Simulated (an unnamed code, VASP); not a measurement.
**Cross-check of CaSn between VASP and the unnamed code**

Wanted: the spread between two codes on one cell, functional and k mesh. The cell is taken from a series of VASP runs on this material, whose earlier steps may have relaxed, scaled or displaced it; both programs get it as it stands.

Calculated with the unnamed code; plane waves, with VASP 6.6.1 beside it; relaxation of cell and atoms at LDA.

### Step 1. Starting point

It takes space group Cmcm (No. 63, orthorhombic). The conventional cell has a = 4.675 Å, b = 11.278 Å, c = 4.277 Å, α = 90.00°, β = 90.00°, γ = 90.00°. Nearest to Sn lie 2 Sn at 2.88 Å and 7 Ca at 3.16 to 3.40 Å. Nearest to Ca lie 7 Sn at 3.16 to 3.40 Å. Farther neighbours are not listed.

As a file:

```xyz
4
Lattice="2.3375 -5.6392 0.0000 2.3375 5.6392 0.0000 0.0000 0.0000 4.2773" Properties=species:S:1:pos:R:3 pbc="T T T"
Sn    2.3375   -0.9658    1.0693
Sn    2.3375    0.9658    3.2080
Ca    2.3375   -4.1294    1.0693
Ca    2.3375    4.1294    3.2080
```

### Step 2. VASP: relaxation of cell and atoms, LDA

The relaxed volume is the usual yardstick between codes: its relative difference is about their pressure difference at one cell divided by the bulk modulus.

Lines of VASP's logs that name or quote its potential files are left out.

File INCAR:

```
SYSTEM = CaSn
PREC = Accurate
ENCUT = 450
EDIFF = 1E-06
NELM = 100
ISMEAR = 1
SIGMA = 0.15
LREAL = .FALSE.
ALGO = Normal
GGA = CA
NBANDS = 30
LORBIT = 11
LWAVE = .FALSE.
LCHARG = .FALSE.
KPAR = 4
IBRION = 2
NSW = 50
ISIF = 3
EDIFFG = -0.004
```

File POSCAR:

```
CaSn
1.0
    2.3375003134     -5.6391904126      0.0000000000
    2.3375003134      5.6391904126      0.0000000000
    0.0000000000      0.0000000000      4.2773368404
Sn Ca
2 2
Direct
    0.5856318769      0.4143681231      0.2500000000
    0.4143681231      0.5856318769      0.7500000000
    0.8661368319      0.1338631681      0.2500000000
    0.1338631681      0.8661368319      0.7500000000
```

File KPOINTS:

```
Automatic mesh
0
Gamma
8 8 8
0 0 0
```

PAW data sets: Sn_d and Ca_sv (LDA family, release 64).

Run with:

```sh
$ mpirun -np 4 vasp_std
```

Numbers of over 12 decimals in the logs are rounded to 6 here.

What it wrote:

```text
[banner, memory and clock lines left out]
running    4 mpi-ranks, on    1 nodes
 distrk:  each k-point on    1 cores,    4 groups
 distr:  one band on    1 cores,    1 groups

 POSCAR found type information on POSCAR SnCa
 POSCAR found :  2 types and       4 ions
 LDA part: xc-table for (Slater(with rela. corr.)+CA(PZ))
 , standard interpolation
 POSCAR, INCAR and KPOINTS ok, starting setup
 FFT: planning ... GRIDC
 FFT: planning ... GRID_SOFT
 FFT: planning ... GRID
 WAVECAR not read
 entering main loop
       N       E                     dE             d eps       ncg     rms          rms(c)
DAV:   1     0.488968677120E+03    0.48897E+03   -0.22537E+04  6336   0.190E+03
DAV:   2     0.358451965777E+02   -0.45312E+03   -0.44325E+03  6336   0.524E+02
DAV:   3    -0.129174223571E+02   -0.48763E+02   -0.47684E+02  8758   0.169E+02
DAV:   4    -0.164680703385E+02   -0.35506E+01   -0.35210E+01 10146   0.384E+01
DAV:   5    -0.166106898126E+02   -0.14262E+00   -0.14252E+00 10184   0.631E+00    0.598E+00
DAV:   6    -0.164318259875E+02    0.17886E+00   -0.18300E-01  8104   0.412E+00    0.346E+00
DAV:   7    -0.163606874297E+02    0.71139E-01   -0.15908E-01  8050   0.382E+00    0.342E-01
DAV:   8    -0.163609038791E+02   -0.21645E-03   -0.30500E-02  9672   0.138E+00    0.148E-01
DAV:   9    -0.163609662528E+02   -0.62374E-04   -0.17352E-03  9402   0.304E-01    0.889E-02
DAV:  10    -0.163609939958E+02   -0.27743E-04   -0.40327E-04  9670   0.148E-01    0.331E-02
DAV:  11    -0.163609801336E+02    0.13862E-04   -0.68358E-05  9068   0.767E-02    0.738E-03
DAV:  12    -0.163609799652E+02    0.16840E-06   -0.10152E-05  7610   0.192E-02    0.356E-03
DAV:  13    -0.163609799340E+02    0.31180E-07   -0.99519E-07  5126   0.114E-02
   1 F= -.16360980E+02 E0= -.16361206E+02  d E =-.163610E+02
[...]
2 F= -.16360987E+02 E0= -.16361213E+02  d E =-.703361E-05
[...]
3 F= -.16360987E+02 E0= -.16361213E+02  d E =-.694603E-05
[...]
4 F= -.16360987E+02 E0= -.16361213E+02  d E =-.722664E-05
 curvature:  -0.10 expect dE=-0.948E-06 dE for cont linesearch -0.931E-06
 ZBRENT: bisectioning
 opt :   0.8937  next Energy=   -16.360989 (dE=-0.938E-05)
 bond charge predicted
       N       E                     dE             d eps       ncg     rms          rms(c)
DAV:   1    -0.163609897464E+02   -0.19306E-05   -0.63722E-05  7320   0.910E-02    0.901E-03
DAV:   2    -0.163609877277E+02    0.20187E-05   -0.65043E-06  7926   0.280E-02    0.460E-03
DAV:   3    -0.163609870830E+02    0.64472E-06   -0.17440E-06  4804   0.153E-02
   5 F= -.16360987E+02 E0= -.16361213E+02  d E =-.714893E-05
 curvature:  -0.23 expect dE=-0.144E-05 dE for cont linesearch -0.534E-06
 trial: gam= 0.00000 g(F)=  0.152E-05 g(S)=  0.474E-05 ort =-0.639E-05 (trialstep = 0.979E+00)
 search vector abs. value=  0.626E-05
 reached required accuracy - stopping structural energy minimisation
```

OUTCAR, selected parts (step 2):

```text
ion  position               nearest neighbor table
   1  0.586  0.414  0.250-   2 2.88   2 2.88   3 3.16   4 3.21   4 3.21   4 3.21   4 3.21   3 3.40
                             3 3.40
   2  0.414  0.586  0.750-   1 2.88   1 2.88   4 3.16   3 3.21   3 3.21   3 3.21   3 3.21   4 3.40
                             4 3.40
   3  0.866  0.134  0.250-   1 3.16   2 3.21   2 3.21   2 3.21   2 3.21   1 3.40   1 3.40
   4  0.134  0.866  0.750-   2 3.16   1 3.21   1 3.21   1 3.21   1 3.21   2 3.40   2 3.40

  LATTYP: Found a base centered orthorhombic cell.
 ALAT       =     4.6750006268
 B/A-ratio  =     2.4124875536
 C/A-ratio  =     0.9149382389

 Subroutine GETGRP returns: Found  8 space group operations
 (whereof  4 operations were pure point group operations)

The static configuration has the point symmetry C_2h.
 The point group associated with its full space group is D_2h.

 Found    105 irreducible k-points:

   k-points           NKPTS =    105   k-points in BZ     NKDIM =    105   number of bands    NBANDS=     30

   dimension x,y,z NGX =    42 NGY =   42 NGZ =   30
   dimension x,y,z NGXF=    84 NGYF=   84 NGZF=   60

   ENCUT  =  450.0 eV  33.07 Ry    5.75 a.u.  10.56 10.56  7.40*2*pi/ulx,y,z

   NELECT =      48.0000    total number of electrons

 k-points in reciprocal lattice and weights: Automatic mesh
   0.00000000  0.00000000  0.00000000       0.002
   0.12500000 -0.00000000  0.00000000       0.008
   0.25000000 -0.00000000  0.00000000       0.008
   0.37500000 -0.00000000  0.00000000       0.008
   0.50000000 -0.00000000  0.00000000       0.004
   0.12500000  0.12500000  0.00000000       0.004
   0.25000000  0.12500000  0.00000000       0.008
   0.37500000  0.12500000  0.00000000       0.008
   0.50000000  0.12500000  0.00000000       0.008
[...]
-0.37500000  0.37500000  0.50000000       0.004
   0.50000000  0.50000000  0.50000000       0.002

 average (electrostatic) potential at core
       1-100.9700       2-100.9700       3 -44.3198       4 -44.3198

 E-fermi :   5.4276

 k-point     1 :       0.0000    0.0000    0.0000
  band No.  band energies     occupation
    ...
     19      -4.2398      2.00000
     20      -0.2454      2.00000
     21       2.8648      2.00000
     22       3.9518      2.00000
     23       4.3776      2.00000
     24       5.5606     -0.01813
     25       6.1331     -0.00000
     26       6.3545     -0.00000
     27       7.5531     -0.00000
     28       8.4287      0.00000
    ...

 k-point     2 :       0.1250   -0.0000    0.0000
  band No.  band energies     occupation
    ...
     20      -0.2289      2.00000
     21       2.7106      2.00000
     22       3.7879      2.00000
     23       4.3242      2.00000
     24       5.1900      2.04762
     25       6.1968     -0.00000
     26       6.7300     -0.00000
     27       7.4423     -0.00000
     28       7.8072     -0.00000
     29       8.6135      0.00000
    ...

 k-point     3 :       0.2500   -0.0000    0.0000
  band No.  band energies     occupation
    ...
     20      -0.1938      2.00000
     21       2.2727      2.00000
     22       3.5730      2.00000
     23       4.1988      2.00000
     24       4.5945      2.00000
     25       6.5212     -0.00000
     26       7.0372     -0.00000
     27       7.4253     -0.00000
     28       7.6697     -0.00000
     29       8.0611     -0.00000
    ...

  Total       -0.0126573     -0.0116915     -0.0098109      0.0000000      0.0000000      0.0000000
  in kB       -0.1797190     -0.1660061     -0.1393042      0.0000000      0.0000000      0.0000000
  external PRESSURE =      -0.1616764 kB  Pullay stress =       0.0000000 kB

  energy-cutoff  :      450.00
  volume of cell :      112.84
      direct lattice vectors                 reciprocal lattice vectors
     2.337925174 -5.640373351  0.000000000     0.213864843 -0.088646614  0.000000000
     2.337925174  5.640373351  0.000000000     0.213864843  0.088646614  0.000000000
     0.000000000  0.000000000  4.278461762     0.000000000  0.000000000  0.233728862

 POSITION                                       TOTAL-FORCE (eV/Angst)
 -----------------------------------------------------------------------------------
      2.33793     -0.96581      1.06962         0.000000      0.002607      0.000000
      2.33793      0.96581      3.20885         0.000000     -0.002607     -0.000000
      2.33793     -4.13018      1.06962         0.000000      0.002996      0.000000
      2.33793      4.13018      3.20885         0.000000     -0.002996     -0.000000
 -----------------------------------------------------------------------------------
    total drift:                               -0.000000      0.000000      0.000000

  FREE ENERGIE OF THE ION-ELECTRON SYSTEM (eV)
  ---------------------------------------------------
  free  energy   TOTEN  =       -16.3609870830 eV

  energy  without entropy=      -16.3616650868  energy(sigma->0) =      -16.36121308

 reached required accuracy - stopping structural energy minimisation

 total charge
# of ion       s       p       d       tot
------------------------------------------
    1        1.180   1.312   9.945  12.438
    2        1.180   1.312   9.945  12.438
    3        2.044   5.838   0.280   8.161
    4        2.044   5.838   0.280   8.161
--------------------------------------------------
tot          6.448  14.300  20.450  41.198

[... 3 further parts left out ...]
```

The run keeps the 8 symmetry operations of its start, so it cannot find a distortion of lower symmetry.

### Step 3. The unnamed code: relaxation of cell and atoms, LDA

The unnamed code runs on its default PAW (the set named soft_2) files.

The same cell, functional (in two slightly different forms), mesh and smearing now go to the unnamed code, which takes its cutoff from its data sets.

File input.yaml:

```yaml
crystal:
  lattice:
    - [2.3375003134, -5.6391904126, 0.0]
    - [2.3375003134, 5.6391904126, 0.0]
    - [0.0, 0.0, 4.2773368404]
  atoms:
    - { symbol: Sn, position: [0.5856318769, 0.4143681231, 0.25] }
    - { symbol: Sn, position: [0.4143681231, 0.5856318769, 0.75] }
    - { symbol: Ca, position: [0.8661368319, 0.1338631681, 0.25] }
    - { symbol: Ca, position: [0.1338631681, 0.8661368319, 0.75] }
hamiltonian:
  xc: lda
  pseudopotentials: { kind: paw }
kpoints:
  mp_grid: { grid: [8, 8, 8] }
scf:
  occupations: { method: methfessel_paxton, width: 0.15 }
relax:
  f_tol: 0.01
  max_steps: 60
  cell: { stress_tol: 0.05 }
output:
  forces: true
  stress: true
```

Run with:

```sh
$ dft run input.yaml --threads 4 --pin off --max-ram 9216MiB --backend cpu --events-out ev --progress --plain --runs-dir out
```

What it wrote:

```text
Engine: dft, aarch64-unknown-linux-gnu
Pseudopotentials: kind: paw
Pseudopotential: Sn, paw, valence charge 14, recommended cutoff 420 eV (normal), Sn.paw
Pseudopotential: Ca, paw, valence charge 10, recommended cutoff 420 eV (normal), Ca.paw
Functional definition: SPW92
  exchange = slater_x
  correlation = pw_c
Crystal: 4 atoms, lattice volume = 112.764 Å³
Basis set: ecut = 420 eV, 2211 PW (Γ)
Bands: 29, of which v1, the nominal top of the filled ones, is band 24 counted from 1 (23 counted from 0)
Symmetry: 8 space group operations
Space group: Cmcm (ITA 63), of the structure as read, at distance tolerance 4.8e-5 Å
k-points: 105 of 512
Non-local potential: Sn, projectors of the file, l = 0: 2, l = 1: 2, l = 2: 2, l = 3: 2
Non-local potential: Ca, projectors of the file, l = 0: 3, l = 1: 2, l = 2: 2
PAW form: soft (Blöchl's): semilocal exchange-correlation on the pseudo side does not see the compensation charge
PAW frozen core: Sn, regenerated for the run's functional, and the local potential with it (the file was generated under x = pbe(κ = 0.804, μ = 0.219515), c = pbe(β = 0.066725))
PAW frozen core: Ca, regenerated for the run's functional, and the local potential with it (the file was generated under x = pbe(κ = 0.804, μ = 0.219515), c = pbe(β = 0.066725))
PAW one-centre angular grid: Sn, 590 points (default); XC on 64 Gauss nodes
PAW one-centre angular grid: Ca, 110 points (default); XC on 64 Gauss nodes
Initial density: superposition of atomic densities (neutral atoms: chi_scale 0, normalization atom), corrected by the library's trained network
Initial wavefunctions: pseudopotential atomic-orbital guess
Functional: x = slater, c = lda
SCF iter   1: F=—  HF=-15307.260300 eV  |F-HF|=—  |Δ(HF+E_count)|=         —  Δρ=6.01e-3  dr2=1.98e-2  ethr=1.77e-3  ⟨swp⟩=9.6  Hψ=16488  notcnv=0
preconditioner: auto → Kerker (q_TF=auto, 2.366 Å⁻¹)  [metal: Δε(μ)=0.002 eV  Ē_g=18.514 eV  σ=0.150 eV  W_gap=0.01  n_scr=26 (ndim 8)  ℏωp=23.2 eV  f_vac=0.000  D(μ)=1.82/eV (n_scr^D=8)]
SCF iter   2: F=—  HF=-15307.254767 eV  |F-HF|=—  |Δ(HF+E_count)|=   5.53e-3  S|Δr|=    0.00e0  Δρ=2.83e-3  dr2=4.48e-3  ethr=4.12e-5  ⟨swp⟩=2.0  Hψ=5190  notcnv=0
SCF iter   3: F=—  HF=-15307.253843 eV  |F-HF|=—  |Δ(HF+E_count)|=   9.23e-4  S|Δr|=    0.00e0  Δρ=5.62e-4  dr2=2.32e-4  ethr=9.33e-6  ⟨swp⟩=2.6  Hψ=5401  notcnv=0
SCF iter   4: F=—  HF=-15307.253867 eV  |F-HF|=—  |Δ(HF+E_count)|=   2.42e-5  S|Δr|=    0.00e0  Δρ=1.05e-4  dr2=1.97e-5  ethr=4.83e-7  ⟨swp⟩=2.0  Hψ=3471  notcnv=0
SCF iter   5: F=—  HF=-15307.253868 eV  |F-HF|=—  |Δ(HF+E_count)|=   1.12e-6  S|Δr|=    0.00e0  Δρ=2.80e-5  dr2=1.91e-6  ethr=4.10e-8  ⟨swp⟩=2.5  Hψ=4555  notcnv=0
SCF iter   6: F=-15307.253868 eV  HF=-15307.253868 eV  |F-HF|=1.06e-8  |Δ(HF+E_count)|=   1.97e-7  S|Δr|=    0.00e0  Δρ=7.25e-6  dr2=7.10e-8  ethr=2.08e-10  ⟨swp⟩=3.8  Hψ=13066  notcnv=0
SCF 1 converged in 6 iterations: F = -15307.253868 eV  dr2 = 7.10e-8
  greatest PAW one-centre occupation: 0.996 electrons in one spin orbital (limit 2), on the Ca atom at site 3 (counted from 0), in its partial waves of l = 0
relax step   1: F+E_penalty+E_count = -15307.25386823 eV  Δ(F+E_penalty+E_count) = +0.000e0 eV  max|allowed force component| = 4.420e-3 eV/Å  Δτ_max = 0.0000 Å  P = -0.116 GPa  Ω = 112.764 Å³  (6 SCF iters, dr2 threshold 1.00e-7 eV, accepted)
[...]
relax step   2: F+E_penalty+E_count = -15307.25398675 eV  Δ(F+E_penalty+E_count) = -1.185e-4 eV  max|allowed force component| = 3.885e-3 eV/Å  Δτ_max = 0.0015 Å  P = +0.029 GPa  Ω = 112.417 Å³  energy of the carried Pulay correction = +2.677e-5 eV  (5 SCF iters, dr2 threshold 3.69e-8 eV, accepted)
[...]
relax step   3: F+E_penalty+E_count = -15307.25396013 eV  Δ(F+E_penalty+E_count) = +2.663e-5 eV  max|allowed force component| = 3.908e-3 eV/Å  Δτ_max = 0.0000 Å  P = +0.029 GPa  Ω = 112.417 Å³  stress off target by 3.80e-2 GPa  SCF on the basis re-selected at this cell (its energy is not comparable with the rows above)  (4 SCF iters)
basis re-selected at this cell: Δ(F+E_penalty+E_count) = +2.663e-5 eV, ΔP = -0.000 GPa vs the last step (what re-selecting the basis moved, of the pressure what is left beyond the Pulay correction that the steps carried, after the strain that the cell walked since its last selection, with what the two solves' SCF thresholds leave and, on support functions, any second-order correction that the steps lacked; it is no m [...]
SCF converged after 4 iterations
Stability not checked: this state was not tested for a lower state beside it, because cold or Methfessel-Paxton smearing, or corrected tetrahedra, fill the levels in a way that the test cannot read (fill_not_monotonic; see scf.lower_state_search)
Free energy (F): -15307.253960 eV
Harris-Foulkes:  -15307.253960 eV  (|F-HF|=5.46e-12)
Internal energy: -15307.254673 eV  (E = F + TS)
E sigma→0 (E₀):  -15307.254138 eV
Entropy (-TS):   0.000713 eV (0.178 meV/atom)
Fermi energy:    8.956016 eV
Step filling:    the computed levels leave a gap of 0.0047 eV = 0.0 smearing widths at the electron count; against every level under it full and every level over it empty, smearing changes F+E_penalty+E_count by -0.546 meV and its σ→0 estimate by -0.724 meV
--- Per-component energies (eV) ---
  E_band       = -466.068730
  E_kinetic    = 936.423177
  E_local      = -3488.783294  (includes V_loc(G=0)·N_el)
  E_nonlocal   = 78.556031
  E_hartree    = 1696.807735
  E_xc         = -1030.085443
  E_vxc        = -539.525693  (∫ρ·V_xc dr)
  E_paw        = -9624.613455  (= ΣΔE_a)
  E_vpaw       = -846.354491  (= ΣTr[D̂ρ^β])
  E_aug_tail   = -0.000012  (compensation charges beyond the density's cutoff)
  E_ewald      = -3876.975540
  E_core_change = 1.416128  (= ΣΔE_core)
  E_smearing   = 0.000713  (= −TS)
  E_closure    = -0.000000  (closes the sum)
  Σ components = -15307.253960   (vs F -15307.253960, Δ=0.00e0)
--- Forces (eV/Å), atoms counted from 1 ---
  atom   1  Sn     0.00000000    -0.00390782     0.00000000
  atom   2  Sn    -0.00000000     0.00390782     0.00000000
  atom   3  Ca    -0.00000000    -0.00306826     0.00000000
  atom   4  Ca     0.00000000     0.00306826     0.00000000
  max |Σ_I F_I| component: 1.39e-17 eV/Å
--- Stress (GPa, compression-positive) ---
        0.014238       0.000000      -0.000000
        0.000000       0.035274       0.000000
       -0.000000       0.000000       0.038014
  P = ⅓ Tr σ = 0.0292 GPa (0.292 kbar)
--- Relaxed structure (2 steps of the walk, 2 accepted, 1 SCFs on fresh bases) ---
  F+E_penalty+E_count = -15307.25396013 eV   max|allowed force component| = 3.908e-3 eV/Å   (the final SCF, on the basis selected at the relaxed cell)
  cell:  # Å, volume = 112.4168 Å³
    - [2.334676, -5.633686, 0.0]
    - [2.334676, 5.633686, 0.0]
    - [0.0, 0.0, 4.273483]
  atoms:
    - { symbol: Sn, position: [0.585597, 0.414403, 0.25] }
    - { symbol: Sn, position: [0.414403, 0.585597, 0.750000] }
    - { symbol: Ca, position: [0.866001, 0.133999, 0.25] }
    - { symbol: Ca, position: [0.133999, 0.866001, 0.750000] }
```

The job ended after 13 s (4 threads of Arm Neoverse V2, shared host; peak memory 0.57 GiB; 47 s of CPU time).

### Step 4. Comparison

Known differences besides the potentials themselves: the two LDA forms differ slightly; both relaxations stop at a tolerance, which leaves soft axes loose, and VASP keeps its plane-wave basis; the cutoff is 420 eV in the unnamed code and 450 eV in VASP; VASP's log shows a relativistic correction to its local exchange, the unnamed code's none; the unnamed code adds a Pulay correction to the stress that steers its cell, VASP none. Total energies have different zeros and are not compared.

The two programs side by side:

```
                                         quantity  unnamed   VASP  difference
                                      volume (Å³)  112.42  112.84     -0.37 %
edge a after relaxation, in the typed setting (Å)   6.098   6.106     -0.12 %
edge c after relaxation, in the typed setting (Å)   4.274   4.279     -0.12 %
```

The walks stopped with 0.03 GPa left in the unnamed code and -0.02 GPa in VASP; each walk ends within a tolerance, so the volume difference is uncertain by about these residues over the bulk modulus, most in soft cells.

### Step 5. Summary of results

```
difference in volume (relaxation of cell and atoms, LDA) : -0.37 %
```

The difference in volume is -0.37 % (relaxation of cell and atoms, LDA), within the 1.2 % picked in this series as the mark of a large difference, as far as the stopping tolerances let one tell. How closely two codes agree says nothing of how well the functional describes the real material.

[Lines on the potential files, build, host, timing and source positions are cut from VASP's logs without a mark.]

[Logs are printed without paths, hosts, clocks, repeated set-up lines and the standing remarks that a program may print on its own settings, such as how far it seeks lower states.]

[Hosts, paths, dates, database ids (printed as entryN), source tags and the programs' standing remarks are cut or masked in the printed files.]
